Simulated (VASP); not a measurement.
A run of VASP 6.6.1:

INCAR

```
GGA = PE ; PREC = Accurate
ENCUT = 290 ; EDIFF = 1E-7
ALGO = Normal ; LREAL = F
LASPH = T ; ISMEAR = 0
SIGMA = 0.03 ; ISYM = 0
LWAVE = F ; LCHARG = F
IBRION = 0 ; SMASS = -2
POTIM = 1 ; NSW = 9
NELMIN = 4 ; KPAR = 2
```

Contents of KPOINTS:

```
Automatic mesh
0
Gamma
  3 3 3
  0 0 0
```

Contents of POSCAR:

```
RbBr
1.0
    0.0000000000      3.4270000000      3.4270000000
    3.4270000000      0.0000000000      3.4270000000
    3.4270000000      3.4270000000      0.0000000000
Rb Br
1 1
Direct
   -0.0032560595     -0.0032560595     -0.0032560595
    0.5034827823      0.5034827823      0.5034827823

    0.0055792579   0.0055792579   0.0055792579
   -0.0059677475  -0.0059677475  -0.0059677475
```

Potentials or basis: VASP PAW PBE potentials, release 64 (Rb_sv, Br).

The run is started by

```sh
$ cat potpaw_PBE.64/Rb_sv/POTCAR potpaw_PBE.64/Br/POTCAR > POTCAR
$ mpirun -np 2 vasp_std > vasp.out
```

Hardware: 2 MPI ranks on Intel(R) Xeon(R) Platinum 8124M CPU @ 3.00GHz (Skylake/Cascade Lake), with other jobs on the host.

Problem. Estimate the wall time of this run.

Solution. It took 17 s on 2 MPI ranks on Intel(R) Xeon(R) Platinum 8124M CPU @ 3.00GHz (Skylake/Cascade Lake), on a shared host, peak memory 0.16 GiB a rank. Counts: scf iterations 48, k points 14, ion steps 9.
